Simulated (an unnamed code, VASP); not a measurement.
## TiH2 (I4/mmm) in two plane-wave programs

Aim: how closely do two programs agree when they are given the same cell, functional and k mesh? The cell is taken from a series of runs on this material, whose earlier steps may have relaxed, scaled, displaced or heated it; both programs get it as it stands.

Method: plane waves, with VASP 6.6.1 beside it; r2SCAN, in the unnamed code.

## 1. Starting point

The structure is tetragonal, space group I4/mmm (No. 139). The conventional cell has a = 3.202 Å, b = 3.202 Å, c = 4.168 Å, α = 90.00°, β = 90.00°, γ = 90.00°. Ti has 8 H at 1.91 Å nearest. Nearest to H lie 4 Ti at 1.91 Å. Farther neighbours are not listed.

Coordinates:

```cif
data_structure
_symmetry_space_group_name_H-M 'P 1'
_symmetry_Int_Tables_number 1
_cell_length_a 3.0772
_cell_length_b 3.0772
_cell_length_c 3.0772
_cell_angle_alpha 117.299
_cell_angle_beta 117.299
_cell_angle_gamma 94.746
_cell_volume 21.37
loop_
_atom_site_label
_atom_site_type_symbol
_atom_site_fract_x
_atom_site_fract_y
_atom_site_fract_z
_atom_site_occupancy
Ti1 Ti 0.00000 0.00000 0.00000 1
H2 H 0.25000 0.75000 0.50000 1
H3 H 0.75000 0.25000 0.50000 1
```

## 2. The unnamed code: relaxation of cell and atoms, r2SCAN

The unnamed code runs on its PAW soft_1 files.

The relaxed volume is the usual yardstick between codes: in a stiff, nearly cubic crystal its relative difference is about their pressure difference at one cell divided by the bulk modulus.

Contents of input.yaml:

```yaml
crystal:
  lattice:
    - [-1.6009651, 1.6009651, 2.0839143]
    - [1.6009651, -1.6009651, 2.0839143]
    - [1.6009651, 1.6009651, -2.0839143]
  atoms:
    - { symbol: Ti, position: [0.0, 0.0, 0.0] }
    - { symbol: H, position: [0.25, 0.75, 0.5] }
    - { symbol: H, position: [0.75, 0.25, 0.5] }
basis:
  ecutwfc: 500
  xc_grid: 2
hamiltonian:
  xc: r2scan
  pseudopotentials: { kind: paw, paw: { folder: soft_1 } }
kpoints:
  mp_grid: { grid: [17, 17, 17] }
scf:
  occupations: { method: fermi_dirac, width: 0.05 }
  max_iter: 150
output:
  forces: true
  stress: true
relax:
  f_tol: 0.01
  max_steps: 60
  cell: {}
checkpoint:
  write: "../r2scan.run"
  compress: false
  write_wavefunctions: false
  write_every: 100000
```

Launch:

```bash
dft run input.yaml --threads 4 --pin off --max-ram 6594MiB --backend cpu --events-out ev --progress --plain --runs-dir out
```

Numbers of over 12 decimals in the logs are rounded to 6 here.

The log of the run:

```text
Engine: dft, x86_64-unknown-linux-gnu
Pseudopotentials: kind: paw
Pseudopotential: Ti, paw, valence charge 12, recommended cutoff 500 eV (meta_gga), soft_1/Ti.paw
Pseudopotential: H, paw, valence charge 1, recommended cutoff 500 eV (meta_gga), soft_1/H.paw
Functional definition: r2SCAN
  parameter k0 = 0.174
  parameter k1 = 0.065
  parameter a1 = 4.9479
  exchange = r2scan_x(k0 = k0, k1 = k1, a1 = a1)
  correlation = r2scan_c
Crystal: 3 atoms, lattice volume = 21.365 Å³
Basis set: ecut = 500 eV, 543 PW (Γ), exchange–correlation on 48×48×48 points (8 copies of the dense FFT grid, shifted against one another)
Bands: 11, of which v1, the nominal top of the filled ones, is band 7 counted from 1 (6 counted from 0)
Symmetry: 16 space group operations
Space group: I4/mmm (ITA 139), of the structure as read, at distance tolerance 2.8e-5 Å
k-points: 405 of 4913
Non-local potential: Ti, projectors of the file, l = 0: 3, l = 1: 2, l = 2: 3, l = 3: 1
Non-local potential: H, projectors of the file, l = 0: 2, l = 1: 1
PAW form: soft (Blöchl's): semilocal exchange-correlation on the pseudo side does not see the compensation charge
PAW frozen core: Ti, regenerated for the run's functional (the file was generated under x = pbe(κ = 0.804, μ = 0.219515), c = pbe(β = 0.066725))
PAW one-centre angular grid: Ti, 590 points (default); XC on 160 Gauss nodes
PAW one-centre angular grid: H, 302 points (default); XC on 160 Gauss nodes
Initial density: superposition of atomic densities (chi_scale 0.1, normalization cell, long waves kept (reshape's long-wave potential 0.00 eV rms))
Initial wavefunctions: pseudopotential atomic-orbital guess
Functional: x = r2scan, c = r2scan; τ floored in thin density (d = 2e-4 eV/Å³)
SCF iter   1: F=—  HF=-2538.579296 eV  |F-HF|=—  |Δ(HF+E_count)|=         —  Δρ=1.16e-1  dr2=2.60e0  dr2_τ=8.87e-2  ethr=3.10e-3  ⟨swp⟩=4.4  Hψ=22449  notcnv=0
preconditioner: auto → none  [metal: Δε(μ)=0.010 eV  Ē_g=8.720 eV  σ=0.050 eV  W_gap=0.05  n_scr=8 (ndim 8)  ℏωp=19.7 eV  f_vac=0.000  D(μ)=0.89/eV (n_scr^D=8)  sad-step TF]
SCF iter   2: F=—  HF=-2538.030394 eV  |F-HF|=—  |Δ(HF+E_count)|=   5.49e-1  Δρ=5.08e-2  dr2=5.00e-1  dr2_τ=7.23e-3  ethr=3.10e-3  ⟨swp⟩=2.9  Hψ=12046  notcnv=0
SCF iter   3: F=—  HF=-2537.907555 eV  |F-HF|=—  |Δ(HF+E_count)|=   1.23e-1  Δρ=5.60e-3  dr2=3.15e-3  dr2_τ=1.16e-3  ethr=3.10e-3  ⟨swp⟩=2.0  Hψ=7331  notcnv=0
SCF iter   4: F=—  HF=-2537.915020 eV  |F-HF|=—  |Δ(HF+E_count)|=   7.46e-3  Δρ=1.81e-3  dr2=3.79e-4  dr2_τ=4.36e-5  ethr=2.25e-5  ⟨swp⟩=3.0  Hψ=12000  notcnv=0
SCF iter   5: F=—  HF=-2537.915403 eV  |F-HF|=—  |Δ(HF+E_count)|=   3.83e-4  Δρ=2.48e-4  dr2=7.68e-6  dr2_τ=8.43e-7  ethr=2.71e-6  ⟨swp⟩=3.0  Hψ=8909  notcnv=0
SCF iter   6: F=—  HF=-2537.915404 eV  |F-HF|=—  |Δ(HF+E_count)|=   1.13e-6  Δρ=3.48e-5  dr2=1.27e-7  dr2_τ=7.14e-9  ethr=5.48e-8  ⟨swp⟩=2.9  Hψ=7704  notcnv=0
SCF iter   7: F=-2537.915405 eV  HF=-2537.915405 eV  |F-HF|=9.74e-9  |Δ(HF+E_count)|=   1.32e-7  Δρ=8.83e-6  dr2=1.32e-8  dr2_τ=6.99e-10  ethr=7.14e-10  ⟨swp⟩=4.2  Hψ=13426  notcnv=0
SCF 1 converged in 7 iterations: F = -2537.915405 eV  dr2 = 1.32e-8
  greatest PAW one-centre occupation: 1.000 electrons in one spin orbital (limit 2), on the Ti atom at site 0 (counted from 0), in its partial waves of l = 0
relax step   1: F+E_penalty+E_count = -2537.91540454 eV  Δ(F+E_penalty+E_count) = +0.000e0 eV  max|allowed force component| = 8.674e-19 eV/Å  Δτ_max = 0.0000 Å  P = -0.409 GPa  Ω = 21.365 Å³  (7 SCF iters, dr2 threshold 1.00e-7 eV, accepted)
[...]
relax step   2: F+E_penalty+E_count = -2537.91559903 eV  Δ(F+E_penalty+E_count) = -1.945e-4 eV  max|allowed force component| = 6.505e-19 eV/Å  Δτ_max = 0.0000 Å  P = +0.173 GPa  Ω = 21.289 Å³  energy of the carried Pulay correction = +5.346e-5 eV  (4 SCF iters, dr2 threshold 3.00e-7 eV, accepted)
[...]
relax step   3: F+E_penalty+E_count = -2537.91559522 eV  Δ(F+E_penalty+E_count) = +3.808e-6 eV  max|allowed force component| = 2.891e-19 eV/Å  Δτ_max = 0.0000 Å  P = +0.001 GPa  Ω = 21.313 Å³  energy of the carried Pulay correction = +3.600e-5 eV  (4 SCF iters, dr2 threshold 7.99e-8 eV, accepted)
[...]
relax step   4: F+E_penalty+E_count = -2537.91555990 eV  Δ(F+E_penalty+E_count) = +3.532e-5 eV  max|allowed force component| = 1.446e-19 eV/Å  Δτ_max = 0.0000 Å  P = +0.001 GPa  Ω = 21.313 Å³  stress off target by 6.55e-3 GPa  SCF on the basis re-selected at this cell (its energy is not comparable with the rows above)  (4 SCF iters)
basis re-selected at this cell: Δ(F+E_penalty+E_count) = +3.532e-5 eV, ΔP = -0.001 GPa vs the last step (what re-selecting the basis moved, of the pressure what is left beyond the Pulay correction that the steps carried, after the strain that the cell walked since its last selection, with what the two solves' SCF thresholds leave and, on support functions, any second-order correction that the steps lacked; it is no m [...]
SCF converged after 4 iterations
Free energy (F): -2537.915560 eV
Harris-Foulkes:  -2537.915560 eV  (|F-HF|=3.73e-11)
Internal energy: -2537.907794 eV  (E = F + TS)
E sigma→0 (E₀):  -2537.911677 eV
Entropy (-TS):   -0.007766 eV (-2.589 meV/atom)
Fermi energy:    12.298407 eV
--- Per-component energies (eV) ---
  E_band       = -185.637993
  E_kinetic    = 310.327859
  E_local      = -927.376327  (includes V_loc(G=0)·N_el)
  E_nonlocal   = 61.019745
  E_hartree    = 363.801219
  E_xc         = -131.804940
  E_vxc        = -188.370112  (∫ρ·V_xc dr)
  E_paw        = -1051.727986  (= ΣΔE_a)
  E_vpaw       = -180.452054  (= ΣTr[D̂ρ^β])
  E_aug_tail   = -0.000205  (compensation charges beyond the density's cutoff)
  E_vtau       = 11.610638  (kinetic-family band-sum trace: ∫τ·v_τ [+ j·A + Jᵃ·Aᵃ] dr)
  E_ewald      = -1161.893703
  E_core_change = -0.253456  (= ΣΔE_core)
  E_smearing   = -0.007766  (= −TS)
  E_closure    = -0.000000  (closes the sum)
  Σ components = -2537.915560   (vs F -2537.915560, Δ=0.00e0)
--- Forces (eV/Å), atoms counted from 1 ---
  atom   1  Ti     0.00000000     0.00000000     0.00000000
  atom   2  H     -0.00000000     0.00000000     0.00000000
  atom   3  H     -0.00000000     0.00000000     0.00000000
  max |Σ_I F_I| component: 4.34e-19 eV/Å
--- Stress (GPa, compression-positive) ---
       -0.002114       0.000000       0.000000
        0.000000      -0.002114      -0.000000
        0.000000      -0.000000       0.006554
  P = ⅓ Tr σ = 0.0008 GPa (0.008 kbar)
--- Relaxed structure (3 steps of the walk, 3 accepted, 1 SCFs on fresh bases) ---
  F+E_penalty+E_count = -2537.91555990 eV   max|allowed force component| = 1.446e-19 eV/Å   (the final SCF, on the basis selected at the relaxed cell)
  cell:  # Å, volume = 21.3133 Å³
    - [-1.597178, 1.597178, 2.088741]
    - [1.597178, -1.597178, 2.088741]
    - [1.597178, 1.597178, -2.088741]
  atoms:
    - { symbol: Ti, position: [0, 0, 0] }
    - { symbol: H, position: [0.250000, 0.750000, 0.500000] }
    - { symbol: H, position: [0.750000, 0.250000, 0.500000] }
```

Wall time 7.4 s (4 threads of Intel Xeon Platinum 8375C at 2.90GHz (Ice Lake), shared host); peak memory 0.51 GiB.

Reading the cycles: dr2 is the Hartree energy of the density residual (eV), the measure of convergence; HF is the Harris–Foulkes estimate of the energy, which meets the free energy F at convergence.

## 3. VASP: relaxation of cell and atoms, r2SCAN

The same cell, functional, mesh and smearing now go to VASP, with its own data sets.

Lines of VASP's logs that name or quote its potential files are left out.

Contents of INCAR:

```
SYSTEM = TiH2
PREC = Accurate
ENCUT = 550
EDIFF = 1E-07
NELM = 120
ISMEAR = -1
SIGMA = 0.05
LREAL = .FALSE.
ALGO = Normal
METAGGA = R2SCAN
LASPH = .TRUE.
NBANDS = 13
LORBIT = 11
LWAVE = .FALSE.
LCHARG = .FALSE.
ISIF = 3
IBRION = 2
NSW = 80
EDIFFG = -0.005
GGA_COMPAT = .FALSE.
NELMIN = 4
LMIXTAU = .TRUE.
KPAR = 2
```

Contents of POSCAR:

```
TiH2
1.0
   -1.6009650000      1.6009650000      2.0839140000
    1.6009650000     -1.6009650000      2.0839140000
    1.6009650000      1.6009650000     -2.0839140000
Ti H
1 2
Direct
    0.0000000000      0.0000000000      0.0000000000
    0.2500000000      0.7500000000      0.5000000000
    0.7500000000      0.2500000000      0.5000000000
```

Contents of KPOINTS:

```
Automatic mesh
0
Gamma
17 17 17
0 0 0
```

PAW data sets: Ti_sv and H (PBE family, release 64).

Launch:

```bash
mpirun -np 2 vasp_std
```

The log of the run:

```text
[banner, memory and clock lines left out]
running    2 mpi-ranks, on    1 nodes
 distrk:  each k-point on    1 cores,    2 groups
 distr:  one band on    1 cores,    1 groups

 POSCAR found type information on POSCAR TiH
 POSCAR found :  2 types and       3 ions
|                                                                             |
|               ----> ADVICE to this user running VASP <----                  |
|                                                                             |
|     You enforced a specific xc type in the INCAR file but a different       |
|     [... a line on the potential file left out ...]
|     I HOPE YOU KNOW WHAT YOU ARE DOING!                                     |
|                                                                             |

 LDA part: xc-table for (None), standard interpolation
 POSCAR, INCAR and KPOINTS ok, starting setup
 FFT: planning ... GRIDC
 FFT: planning ... GRID_SOFT
 FFT: planning ... GRID
 WAVECAR not read
 entering main loop
       N       E                     dE             d eps       ncg     rms          rms(c)
DAV:   1     0.972703686644E+02    0.97270E+02   -0.77339E+03 10540   0.134E+03
DAV:   2    -0.210785044410E+02   -0.11835E+03   -0.11449E+03 10875   0.340E+02
DAV:   3    -0.270850741920E+02   -0.60066E+01   -0.59309E+01 15674   0.769E+01
DAV:   4    -0.272275443338E+02   -0.14247E+00   -0.14229E+00 11617   0.106E+01
DAV:   5    -0.272310872651E+02   -0.35429E-02   -0.35428E-02 13046   0.151E+00    0.152E+01
DAV:   6    -0.214507538949E+02    0.57803E+01   -0.79923E+00 11945   0.501E+01    0.271E+00
DAV:   7    -0.217248063317E+02   -0.27405E+00   -0.13147E+00 13410   0.115E+01    0.199E+00
DAV:   8    -0.214402096691E+02    0.28460E+00   -0.29291E-01 14069   0.739E+00    0.727E-01
DAV:   9    -0.215322245767E+02   -0.92015E-01   -0.17504E-01 12848   0.593E+00    0.455E-01
DAV:  10    -0.215001877367E+02    0.32037E-01   -0.37542E-02 11339   0.200E+00    0.311E-01
DAV:  11    -0.215134138443E+02   -0.13226E-01   -0.15710E-02 10840   0.138E+00    0.122E-01
DAV:  12    -0.214973100835E+02    0.16104E-01   -0.95230E-03 10680   0.991E-01    0.592E-02
DAV:  13    -0.214976183026E+02   -0.30822E-03   -0.44754E-04 13134   0.248E-01    0.405E-02
DAV:  14    -0.214976082731E+02    0.10029E-04   -0.18332E-05 11420   0.490E-02    0.364E-02
DAV:  15    -0.214976416159E+02   -0.33343E-04   -0.85081E-05 12130   0.901E-02    0.121E-02
DAV:  16    -0.214976362044E+02    0.54116E-05   -0.13203E-05 10820   0.430E-02    0.549E-03
DAV:  17    -0.214976353094E+02    0.89500E-06   -0.15926E-06 12785   0.182E-02    0.226E-03
DAV:  18    -0.214976355327E+02   -0.22337E-06   -0.15723E-06 11380   0.137E-02    0.200E-03
DAV:  19    -0.214976362281E+02   -0.69536E-06   -0.18989E-07 13390   0.577E-03    0.143E-03
DAV:  20    -0.214976358659E+02    0.36219E-06   -0.14020E-07 10984   0.490E-03    0.124E-04
DAV:  21    -0.214976362812E+02   -0.41526E-06   -0.18759E-08  5740   0.170E-03    0.146E-04
DAV:  22    -0.214976362196E+02    0.61553E-07   -0.32944E-09  5570   0.663E-04
   1 F= -.21497636E+02 E0= -.21493961E+02  d E =-.214976E+02
[...]
2 F= -.21497662E+02 E0= -.21493958E+02  d E =-.254432E-04
[...]
3 F= -.21497686E+02 E0= -.21493911E+02  d E =-.493869E-04
[...]
4 F= -.21497702E+02 E0= -.21493899E+02  d E =-.167678E-04
 trial-energy change:   -0.000017  1 .order   -0.000017   -0.000022   -0.000012
 step:   1.6745(harm=  1.6745)  dis= 0.00000  next Energy=   -21.497710 (dE=-0.241E-04)
 bond charge predicted
       N       E                     dE             d eps       ncg     rms          rms(c)
DAV:   1    -0.214977780556E+02   -0.75716E-04   -0.32914E-03 12491   0.925E-01    0.741E-02
DAV:   2    -0.214977126582E+02    0.65397E-04   -0.22680E-04 11405   0.223E-01    0.295E-02
DAV:   3    -0.214977046754E+02    0.79827E-05   -0.25412E-05 13358   0.627E-02    0.111E-02
DAV:   4    -0.214977107780E+02   -0.61025E-05   -0.79980E-06 10890   0.304E-02    0.217E-03
DAV:   5    -0.214977075216E+02    0.32564E-05   -0.76675E-06 12856   0.312E-02    0.306E-03
DAV:   6    -0.214977117063E+02   -0.41847E-05   -0.18955E-06 11050   0.204E-02    0.854E-04
DAV:   7    -0.214977095278E+02    0.21785E-05   -0.75396E-07 11835   0.114E-02    0.422E-04
DAV:   8    -0.214977103779E+02   -0.85007E-06   -0.60552E-08  7580   0.346E-03    0.178E-04
DAV:   9    -0.214977101081E+02    0.26982E-06   -0.60876E-09  5445   0.119E-03    0.911E-05
DAV:  10    -0.214977101584E+02   -0.50378E-07   -0.91412E-10  5360   0.421E-04
   5 F= -.21497710E+02 E0= -.21493871E+02  d E =-.245519E-04
 curvature:  -1.72 expect dE=-0.458E-06 dE for cont linesearch -0.120E-07
 trial: gam=-0.06948 g(F)=  0.262E-50 g(S)=  0.266E-06 ort = 0.642E-06 (trialstep = 0.940E+00)
 search vector abs. value=  0.462E-06
 reached required accuracy - stopping structural energy minimisation
```

Parts of OUTCAR (step 3):

```text
ion  position               nearest neighbor table
   1  0.000  0.000  0.000-
   2  0.250  0.750  0.500-
   3  0.750  0.250  0.500-

  LATTYP: Found a body centered tetragonal cell.
 ALAT       =     3.2019300000
 C/A-ratio  =     1.3016611856

 Subroutine GETGRP returns: Found 16 space group operations
 (whereof 16 operations were pure point group operations)

The static configuration has the point symmetry D_4h.

 Found    405 irreducible k-points:

   k-points           NKPTS =    405   k-points in BZ     NKDIM =    405   number of bands    NBANDS=     13

   dimension x,y,z NGX =    24 NGY =   24 NGZ =   24
   dimension x,y,z NGXF=    48 NGYF=   48 NGZF=   48

   ENCUT  =  550.0 eV  40.42 Ry    6.36 a.u.   5.88  5.88  5.88*2*pi/ulx,y,z

   NELECT =      14.0000    total number of electrons

 k-points in reciprocal lattice and weights: Automatic mesh
   0.00000000  0.00000000  0.00000000       0.000
   0.05882353  0.00000000 -0.00000000       0.002
   0.11764706  0.00000000 -0.00000000       0.002
   0.17647059  0.00000000 -0.00000000       0.002
   0.23529412  0.00000000 -0.00000000       0.002
   0.29411765  0.00000000 -0.00000000       0.002
   0.35294118  0.00000000 -0.00000000       0.002
   0.41176471  0.00000000 -0.00000000       0.002
   0.47058824  0.00000000 -0.00000000       0.002
[...]
-0.47058824  0.47058824  0.47058824       0.001
  -0.47058824 -0.47058824  0.47058824       0.000

 average (electrostatic) potential at core
       1 -77.8194       2 -32.1077       3 -32.1077

 E-fermi :   8.0627

 k-point     1 :       0.0000    0.0000    0.0000
  band No.  band energies     occupation
    ...
      3     -26.6723      2.00000
      4     -26.6571      2.00000
      5      -3.2467      2.00000
      6       7.6439      1.99954
      7       7.6439      1.99954
      8       8.1660      0.22474
      9       8.3105      0.01398
     10       9.2826      0.00000
     11       9.9303      0.00000
     12      22.9190      0.00000
    ...

 k-point     2 :       0.0588    0.0000   -0.0000
  band No.  band energies     occupation
    ...
      4     -26.6614      2.00000
      5      -3.1567      2.00000
      6       6.8756      2.00000
      7       7.6793      1.99907
      8       8.0159      1.43672
      9       9.2666      0.00000
     10       9.3252      0.00000
     11       9.9014      0.00000
     12      22.0300      0.00000
     13      24.3307      0.00000

 k-point     3 :       0.1176    0.0000   -0.0000
  band No.  band energies     occupation
    ...
      4     -26.6663      2.00000
      5      -2.8931      2.00000
      6       5.8516      2.00000
      7       7.7676      1.99454
      8       8.1121      0.54232
      9       9.2402      0.00000
     10       9.8258      0.00000
     11      10.5182      0.00000
     12      20.6623      0.00000
     13      24.2679      0.00000

  Total       -0.0020610     -0.0020610     -0.0028366      0.0000000      0.0000000      0.0000000
  in kB       -0.1544057     -0.1544057     -0.2125103      0.0000000      0.0000000      0.0000000
  external PRESSURE =      -0.1737739 kB  Pullay stress =       0.0000000 kB

  energy-cutoff  :      550.00
  volume of cell :       21.39
      direct lattice vectors                 reciprocal lattice vectors
    -1.599082673  1.599082673  2.090872898     0.000000000  0.312679268  0.239134574
     1.599082673 -1.599082673  2.090872898     0.312679268  0.000000000  0.239134574
     1.599082673  1.599082673 -2.090872898     0.312679268  0.312679268  0.000000000

 POSITION                                       TOTAL-FORCE (eV/Angst)
 -----------------------------------------------------------------------------------
      0.00000      0.00000     -0.00000        -0.000000      0.000000     -0.000000
      1.59908     -0.00000      1.04544         0.000000      0.000000      0.000000
     -0.00000      1.59908      1.04544        -0.000000     -0.000000      0.000000
 -----------------------------------------------------------------------------------
    total drift:                                0.000000      0.000000      0.000000

  FREE ENERGIE OF THE ION-ELECTRON SYSTEM (eV)
  ---------------------------------------------------
  free  energy   TOTEN  =       -21.4977101584 eV

  energy  without entropy=      -21.4900309100  energy(sigma->0) =      -21.49387053

 reached required accuracy - stopping structural energy minimisation

 total charge
# of ion       s       p       d       tot
------------------------------------------
    1        2.156   6.167   1.949  10.272
    2        0.593   0.019   0.000   0.612
    3        0.593   0.019   0.000   0.612
--------------------------------------------------
tot          3.342   6.204   1.949  11.496

[... 3 further parts left out ...]
```

CONTCAR:

```
TiH2
   1.00000000000000
    -1.5990826730624292    1.5990826730624292    2.0908728976545601
     1.5990826730624292   -1.5990826730624292    2.0908728976545601
     1.5990826730624292    1.5990826730624292   -2.0908728976545601
  Ti              H
     1     2
Direct
     0.0000000000000000    0.0000000000000000    0.0000000000000000
     0.2500000000000000    0.7500000000000000    0.5000000000000000
     0.7500000000000000    0.2500000000000000    0.5000000000000000
```

## 4. Differences

Known differences besides the potentials themselves: VASP keeps PBE cores, the unnamed code makes them for the functional; the cutoff is 500 eV in the unnamed code and 550 eV in VASP; the unnamed code adds a Pulay correction to the stress that steers its cell, VASP none; in our runs with r2SCAN, forces from VASP's data set Ti_sv part from the unnamed code's all-electron ones, so neither program is the reference here. Total energies have different zeros and are not compared.

Both answers:

```csv
quantity,unnamed code,VASP,difference
volume (Å³),21.31,21.39,-0.34 %
"edge a after relaxation, in the typed setting (Å)",3.076,3.080,-0.11 %
```

## 5. What came out

```
difference in volume (relaxation of cell and atoms, r2SCAN) : -0.34 %
```

In words: The difference in volume is -0.34 % (relaxation of cell and atoms, r2SCAN), within the 1.2 % picked in this series as the mark of a large difference, as far as the stopping tolerances let one tell. How closely two codes agree says nothing of how well the functional describes the real material.

[Lines on the potential files, build, host, timing and source positions are cut from VASP's logs without a mark.]

[Logs are printed without paths, hosts, clocks, repeated set-up lines and the standing remarks that a program may print on its own settings, such as how far it seeks lower states.]

[Hosts, paths, dates, database ids (printed as entryN), source tags and the programs' standing remarks are cut or masked in the printed files.]

[VASP runs that did not converge can be left out without a line of their own.]
